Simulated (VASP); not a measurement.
# AlInSb2 (P-4m2) in VASP: further runs, part 2 of 3

VASP 6.6.1. Earlier steps stand in the parts before.

**3. Single point, r2SCAN (strain +0.015 along x and y, +0.030 along z)**

POSCAR reads:

```
AlInSb2
1.0
    4.5737580231      0.0000000000      0.0000000000
    0.0000000000      4.5737580231      0.0000000000
    0.0000000000      0.0000000000      6.5392876797
Al In Sb
1 1 2
Direct
    0.0000000000      0.0000000000      0.0000000000
    0.5000000000      0.5000000000      0.5000000000
    0.0000000000      0.5000000000      0.2333653700
    0.5000000000      0.0000000000      0.7666346300
```

INCAR.step1 reads:

```
  PREC = Accurate
  ENCUT = 520
  ISMEAR = 0
  SIGMA = 0.05
  LREAL = False
  LASPH = True
  NELM = 100
  NBANDS = 21
  GGA = PE
  ALGO = Normal
  EDIFF = 1E-4
  LWAVE = True
  LCHARG = False
```

INCAR.step2 reads:

```
  PREC = Accurate
  ENCUT = 520
  EDIFF = 1E-6
  ISMEAR = 0
  SIGMA = 0.05
  LREAL = False
  LASPH = True
  NELM = 100
  ALGO = Normal
  ISIF = 2
  LWAVE = False
  LCHARG = False
  METAGGA = R2SCAN
  LMIXTAU = True
  NBANDS = 21
  ISTART = 1
```

KPOINTS reads:

```
Automatic mesh
0
Gamma
  6 6 4
```

Potentials or basis: VASP PAW PBE potentials, release 64 (Al, In_d, Sb).

Command:

```
cat potpaw_PBE.64/Al/POTCAR potpaw_PBE.64/In_d/POTCAR potpaw_PBE.64/Sb/POTCAR > POTCAR
cp INCAR.step1 INCAR
mpirun -np 1 vasp_std > vasp.out
cp INCAR.step2 INCAR
mpirun -np 1 vasp_std > vasp.out
```

OUTCAR:

```text
PREC = Accurate
   ENCUT = 520
   EDIFF = 1E-6
   ISMEAR = 0
   LREAL = False
   LASPH = True
   NELM = 100
   ISIF = 2
   METAGGA = R2SCAN
   ISTART = 1

 ion  position               nearest neighbor table
   1  0.000  0.000  0.000-   3 2.75   4 2.75   3 2.75   4 2.75
   2  0.500  0.500  0.500-   3 2.88   4 2.88   4 2.88   3 2.88
   3  0.000  0.500  0.233-   1 2.75   1 2.75   2 2.88   2 2.88
   4  0.500  0.000  0.767-   1 2.75   1 2.75   2 2.88   2 2.88

  LATTYP: Found a simple tetragonal cell.
 ALAT       =     4.5737580231
[... 767 lines left out ...]
     20      10.5278      0.00000
     21      10.8742      0.00000

 [... further k-points ...]
[... 5 lines left out ...]
  --------------------------------------------------------------------------------------
  -------------------------------------------------------------------------------------
  Total       -2.1118334     -2.1118334     -2.4561273      0.0000000      0.0000000      0.0000000
  in kB      -24.7339470    -24.7339470    -28.7663417      0.0000000      0.0000000      0.0000000
  external PRESSURE =     -26.0780786 kB  Pullay stress =       0.0000000 kB

 VOLUME and BASIS-vectors are now :
 -----------------------------------------------------------------------------
  energy-cutoff  :      520.00
  volume of cell :      136.80
      direct lattice vectors                 reciprocal lattice vectors
     4.573758023  0.000000000  0.000000000     0.218638589  0.000000000  0.000000000
     0.000000000  4.573758023  0.000000000     0.000000000  0.218638589  0.000000000
     0.000000000  0.000000000  6.539287680     0.000000000  0.000000000  0.152921855

 POSITION                                       TOTAL-FORCE (eV/Angst)
 -----------------------------------------------------------------------------------
      0.00000      0.00000      0.00000         0.000000      0.000000      0.000000
      2.28688      2.28688      3.26964         0.000000      0.000000      0.000000
      0.00000      2.28688      1.52604        -0.000000      0.000000      0.022705
      2.28688      0.00000      5.01324         0.000000      0.000000     -0.022705
 -----------------------------------------------------------------------------------
    total drift:                                0.000000      0.000000      0.000000

  FREE ENERGIE OF THE ION-ELECTRON SYSTEM (eV)
  ---------------------------------------------------
  free  energy   TOTEN  =       -81.6011476204 eV

  energy  without entropy=      -81.6011476204  energy(sigma->0) =      -81.60114762
```

OUTCAR.step1:

```text
PREC = Accurate
   ENCUT = 520
   ISMEAR = 0
   LREAL = False
   LASPH = True
[... 805 lines left out ...]
      0.00000      0.00000      0.00000         0.000000      0.000000      0.000000
      2.28688      2.28688      3.26964         0.000000      0.000000      0.000000
      0.00000      2.28688      1.52604         0.000000     -0.000000     -0.023863
      2.28688      0.00000      5.01324         0.000000      0.000000      0.023863
 -----------------------------------------------------------------------------------
    total drift:                                0.000000      0.000000      0.000000

  FREE ENERGIE OF THE ION-ELECTRON SYSTEM (eV)
  ---------------------------------------------------
  free  energy   TOTEN  =       -15.0960708818 eV

  energy  without entropy=      -15.0956562902  energy(sigma->0) =      -15.09586359
```

Wall time 1.8 min (1 thread of Intel Xeon 6975P-C (Granite Rapids), shared host); peak memory 0.31 GiB.

Results:

```yaml
Free_energy: -81.6011 eV
Pressure: -2.6 GPa
Largest_force: 0.023 eV/Å
Band_gap_on_the_k_mesh: 0.50 eV, direct
```

Forces on the atoms (eV/Å):
```
Al   0.000  0.000  0.000
In   0.000  0.000  0.000
Sb   0.000  0.000  0.023
Sb   0.000  0.000 -0.023
```

Caveat: the cell differs from its parent crystal (strain +0.015 along x and y, +0.030 along z); the PAW data sets were made with another functional, which shifts forces and pressure a little; spin-orbit coupling is left out, which moves the levels of the heavy elements.

**4. Single point, r2SCAN (strain +0.030 along x and y, +0.015 along z)**

POSCAR reads:

```
AlInSb2
1.0
    4.6413505062      0.0000000000      0.0000000000
    0.0000000000      4.6413505062      0.0000000000
    0.0000000000      0.0000000000      6.4440553348
Al In Sb
1 1 2
Direct
    0.0000000000      0.0000000000      0.0000000000
    0.5000000000      0.5000000000      0.5000000000
    0.0000000000      0.5000000000      0.2333653700
    0.5000000000      0.0000000000      0.7666346300
```

INCAR.step1 reads:

```
SYSTEM = AlInSb2
ALGO = Normal
EDIFF = 1E-4
ENCUT = 520
GGA = PE
ISMEAR = 0
LASPH = .TRUE.
LCHARG = .FALSE.
LREAL = .FALSE.
LWAVE = .TRUE.
NBANDS = 21
NELM = 60
PREC = Accurate
SIGMA = 0.05
```

INCAR.step2 reads:

```
SYSTEM = AlInSb2
ALGO = Normal
EDIFF = 1E-6
ENCUT = 520
ISIF = 2
ISMEAR = 0
ISTART = 1
LASPH = .TRUE.
LCHARG = .FALSE.
LMIXTAU = .TRUE.
LREAL = .FALSE.
LWAVE = .FALSE.
METAGGA = R2SCAN
NBANDS = 21
NELM = 60
PREC = Accurate
SIGMA = 0.05
```

KPOINTS reads:

```
k-points
0
G
  6 6 4
  0 0 0
```

Potentials or basis: VASP PAW PBE potentials, release 64 (Al, In_d, Sb).

Command:

```
cat potpaw_PBE.64/Al/POTCAR potpaw_PBE.64/In_d/POTCAR potpaw_PBE.64/Sb/POTCAR > POTCAR
cp INCAR.step1 INCAR
mpirun -np 1 vasp_std > vasp.out
cp INCAR.step2 INCAR
mpirun -np 1 vasp_std > vasp.out
```

OUTCAR:

```text
SYSTEM = AlInSb2
   EDIFF = 1E-6
   ENCUT = 520
   ISIF = 2
   ISMEAR = 0
   ISTART = 1
   LASPH = .TRUE.
   LREAL = .FALSE.
   METAGGA = R2SCAN
   NELM = 60
   PREC = Accurate

 ion  position               nearest neighbor table
   1  0.000  0.000  0.000-   3 2.77   4 2.77   3 2.77   4 2.77
   2  0.500  0.500  0.500-   3 2.89   4 2.89   4 2.89   3 2.89
   3  0.000  0.500  0.233-   1 2.77   1 2.77   2 2.89   2 2.89
   4  0.500  0.000  0.767-   1 2.77   1 2.77   2 2.89   2 2.89

  LATTYP: Found a simple tetragonal cell.
 ALAT       =     4.6413505062
 C/A-ratio  =     1.3884009247

  Lattice vectors:

 A1 = (   4.6413505062,   0.0000000000,   0.0000000000)
 A2 = (   0.0000000000,   4.6413505062,   0.0000000000)
 A3 = (   0.0000000000,   0.0000000000,   6.4440553348)

Analysis of symmetry for initial positions (statically):
=====================================================================
 Subroutine PRICEL returns:
 Original cell was already a primitive cell.

 Routine SETGRP: Setting up the symmetry group for a
 simple tetragonal supercell.

 Subroutine GETGRP returns: Found  8 space group operations
 (whereof  8 operations were pure point group operations)
 out of a pool of 16 trial point group operations.

The static configuration has the point symmetry D_2d.

Analysis of symmetry for dynamics (positions and initial velocities):
=====================================================================
 Subroutine PRICEL returns:
 Original cell was already a primitive cell.

 Routine SETGRP: Setting up the symmetry group for a
 simple tetragonal supercell.

 Subroutine GETGRP returns: Found  8 space group operations
 (whereof  8 operations were pure point group operations)
 out of a pool of 16 trial point group operations.

The dynamic configuration has the point symmetry D_2d.

 Subroutine INISYM returns: Found  8 space group operations
 (whereof  8 operations are pure point group operations),
 and found     1 'primitive' translations

----------------------------------------------------------------------------------------

                                     Primitive cell

  volume of cell :     138.8187

  direct lattice vectors                    reciprocal lattice vectors
     4.641350506  0.000000000  0.000000000     0.215454532  0.000000000  0.000000000
     0.000000000  4.641350506  0.000000000     0.000000000  0.215454532  0.000000000
     0.000000000  0.000000000  6.444055335     0.000000000  0.000000000  0.155181784

  length of vectors
     4.641350506  4.641350506  6.444055335     0.215454532  0.215454532  0.155181784

  position of ions in fractional coordinates (direct lattice)
     0.000000000  0.000000000  0.000000000
     0.500000000  0.500000000  0.500000000
     0.000000000  0.500000000  0.233365370
     0.500000000  0.000000000  0.766634630

  ion indices of the primitive-cell ions
   primitive index   ion index
                 1           1
                 2           2
                 3           3
                 4           4

----------------------------------------------------------------------------------------

 KPOINTS: k-points

Automatic generation of k-mesh.
 Grid dimensions read from file:
 generate k-points for:    6    6    4

 Generating k-lattice:

  Cartesian coordinates                     Fractional coordinates (reciprocal lattice)
     0.035909089  0.000000000  0.000000000     0.166666667  0.000000000  0.000000000
     0.000000000  0.035909089  0.000000000     0.000000000  0.166666667  0.000000000
     0.000000000  0.000000000  0.038795446     0.000000000  0.000000000  0.250000000

  Length of vectors
     0.035909089  0.035909089  0.038795446

  Shift w.r.t. Gamma in fractional coordinates (k-lattice)
     0.000000000  0.000000000  0.000000000

 Subroutine IBZKPT returns following result:
 ===========================================

 Found     30 irreducible k-points:

 Following reciprocal coordinates:
            Coordinates               Weight
  0.000000  0.000000  0.000000      1.000000
  0.166667  0.000000  0.000000      4.000000
  0.333333  0.000000  0.000000      4.000000
  0.500000  0.000000  0.000000      2.000000
  0.166667  0.166667  0.000000      4.000000
  0.333333  0.166667  0.000000      8.000000
[... 16 lines left out ...]
  0.333333  0.000000  0.500000      4.000000
  0.500000  0.000000  0.500000      2.000000
 [... further k-points ...]
   k-points           NKPTS =     30   k-points in BZ     NKDIM =     30   number of bands    NBANDS=     21
   number of dos      NEDOS =    301   number of ions     NIONS =      4
   total plane-waves  NPLWV =  62208
   dimension x,y,z NGX =    36 NGY =   36 NGZ =   48
   dimension x,y,z NGXF=    72 NGYF=   72 NGZF=   96
   ions per type =               1   1   2
   NGX,Y,Z   is equivalent  to a cutoff of  12.89, 12.89, 12.38 a.u.
   NGXF,Y,Z  is equivalent  to a cutoff of  25.79, 25.79, 24.77 a.u.
 SYSTEM =  AlInSb2
   PREC   = accura    normal or accurate (medium, high low for compatibility)
   ISTART =      1    job   : 0-new  1-cont  2-samecut
   ICHARG =      0    charge: 1-file 2-atom 10-const
   ISPIN  =      1    spin polarized calculation?
   LNONCOLLINEAR =      F non collinear calculations
   LSORBIT =      F    spin-orbit coupling
   LASPH  =      T    aspherical Exc in radial PAW
   ENCUT  =  520.0 eV  38.22 Ry    6.18 a.u.   8.63  8.63 11.98*2*pi/ulx,y,z
   NELM   =     60;   NELMIN=  2; NELMDL=  0     # of ELM steps
   EDIFF  = 0.1E-05   stopping-criterion for ELM
   LREAL  =      F    real-space projection
   EDIFFG = 0.1E-04   stopping-criterion for IOM
   NSW    =      0    number of steps for IOM
   IBRION =     -1    ionic relax: 0-MD 1-quasi-New 2-CG
   NFREE  =      0    steps in history (QN), initial steepest desc. (CG)
   ISIF   =      2    stress and relaxation
   ISYM   =      2    0-nonsym 1-usesym 2-fastsym
   POTIM  = 0.5000    time-step for ionic-motion
   TEBEG  =    0.0;   TEEND  =   0.0 temperature during run
   PSTRESS=    0.0 pullay stress
   NELECT =      26.0000    total number of electrons
   NUPDOWN=      -1.0000    fix difference up-down
   EMIN   =  10.00;   EMAX   =-10.00  energy-range for DOS
   EFERMI =   0.00;   METHOD = LEGACY
   ISMEAR =     0;   SIGMA  =   0.05  broadening in eV -4-tet -1-fermi 0-gaus
   EFERMI_NEDOS =   21; number of points for ismear=-14 and -15
   IALGO  =     38    algorithm
   IMIX   =      4    mixing-type and parameters
     AMIX     =   0.40;   BMIX     =  1.00
     AMIX_MAG =   1.60;   BMIX_MAG =  1.00
  volume/ion in A,a.u.               =      34.70       234.20
  Fermi-wavevector in a.u.,A,eV,Ry     =   0.936663  1.770036 11.936898  0.877337
  Thomas-Fermi vector in A             =   2.063695
   LORBIT       =      0    0 simple, 1 ext, 2 COOP (PROOUT), +10 PAW based schemes
   METAGGA = R2SCAN    functional components
   LHFCALC =     F    Hartree Fock is set to
   AEXX    =    0.0000 exact exchange contribution
   IVDW    =     0    specifies the selected vdW correction
   LEPSILON=     F    determine dielectric tensor
   LRPA    =     F    only Hartree local field effects (RPA)
 non-spin polarized calculation
 Gauss-broadening in eV      SIGMA  =   0.05
  energy-cutoff  :      520.00
  volume of cell :      138.82
 maximum number of plane-waves:      3776
 NGX is ok and might be reduce to    36
   NGX = 17   NGY = 17   NGZ = 23

 number of electron      25.9999995 magnetization

 Free energy of the ion-electron system (eV)
  ---------------------------------------------------
  ext. energy  EPLUGINS =         0.00000000
  ---------------------------------------------------
  free energy    TOTEN  =       -81.56269159 eV

  energy without entropy =      -81.56269159  energy(sigma->0) =      -81.56269159

 E-fermi :   4.0655     XC(G=0):  -8.7622

 val. band max:        3.8455455284   @ k =   0.0000   0.0000   0.0000
 cond. band min:       4.2890052822   @ k =   0.0000   0.0000   0.0000
 fundamental gap:      0.4434597538
 Fermi energy:         4.0655131598

 k-point     1 :       0.0000    0.0000    0.0000
  band No.  band energies     occupation
      1     -10.9820      2.00000
      2     -10.9313      2.00000
      3     -10.9313      2.00000
      4     -10.8761      2.00000
      5     -10.8716      2.00000
      6      -6.7111      2.00000
[... 13 lines left out ...]
     20      10.2875      0.00000
     21      11.6957      0.00000
[... 529 lines left out ...]
 k-point    24 :       0.5000    0.0000    0.5000
  band No.  band energies     occupation
      1     -10.9701      2.00000
      2     -10.9505      2.00000
      3     -10.9301      2.00000
      4     -10.8779      2.00000
      5     -10.8688      2.00000
      6      -5.5048      2.00000
[... 13 lines left out ...]
     20      10.3832      0.00000
     21      10.7314      0.00000

 [... further k-points ...]
[... 5 lines left out ...]
  --------------------------------------------------------------------------------------
  -------------------------------------------------------------------------------------
  Total       -2.9146649     -2.9146649     -2.3330175      0.0000000      0.0000000     -0.0000000
  in kB      -33.6396304    -33.6396304    -26.9265416      0.0000000      0.0000000     -0.0000000
  external PRESSURE =     -31.4019341 kB  Pullay stress =       0.0000000 kB

 VOLUME and BASIS-vectors are now :
 -----------------------------------------------------------------------------
  energy-cutoff  :      520.00
  volume of cell :      138.82
      direct lattice vectors                 reciprocal lattice vectors
     4.641350506  0.000000000  0.000000000     0.215454532  0.000000000  0.000000000
     0.000000000  4.641350506  0.000000000     0.000000000  0.215454532  0.000000000
     0.000000000  0.000000000  6.444055335     0.000000000  0.000000000  0.155181784

 POSITION                                       TOTAL-FORCE (eV/Angst)
 -----------------------------------------------------------------------------------
      0.00000      0.00000      0.00000         0.000000      0.000000      0.000000
      2.32068      2.32068      3.22203         0.000000      0.000000      0.000000
      0.00000      2.32068      1.50382         0.000000      0.000000      0.012416
      2.32068      0.00000      4.94024         0.000000     -0.000000     -0.012416
 -----------------------------------------------------------------------------------
    total drift:                                0.000000      0.000000      0.000000

  FREE ENERGIE OF THE ION-ELECTRON SYSTEM (eV)
  ---------------------------------------------------
  free  energy   TOTEN  =       -81.5626915885 eV

  energy  without entropy=      -81.5626915885  energy(sigma->0) =      -81.56269159
```

Wall time 91 s (1 thread of Intel Xeon 6975P-C (Granite Rapids), shared host); peak memory 0.31 GiB.

Results:

```yaml
Free_energy: -81.5627 eV
Pressure: -3.1 GPa
Largest_force: 0.012 eV/Å
Band_gap_on_the_k_mesh: 0.44 eV, direct
```

Forces in eV/Å, atoms in the order of the input:
```
Al   0.000  0.000  0.000
In   0.000  0.000  0.000
Sb   0.000  0.000  0.012
Sb   0.000  0.000 -0.012
```

Stress tensor (GPa, compression positive):
```
-3.36  0.00  0.00
 0.00 -3.36  0.00
 0.00  0.00 -2.69
```

Caveat: the cell differs from its parent crystal (strain +0.030 along x and y, +0.015 along z); the PAW data sets were made with another functional, which shifts forces and pressure a little; spin-orbit coupling is left out, which moves the levels of the heavy elements. A k mesh can miss the band edges.

(Continued in part 3 of 3.)
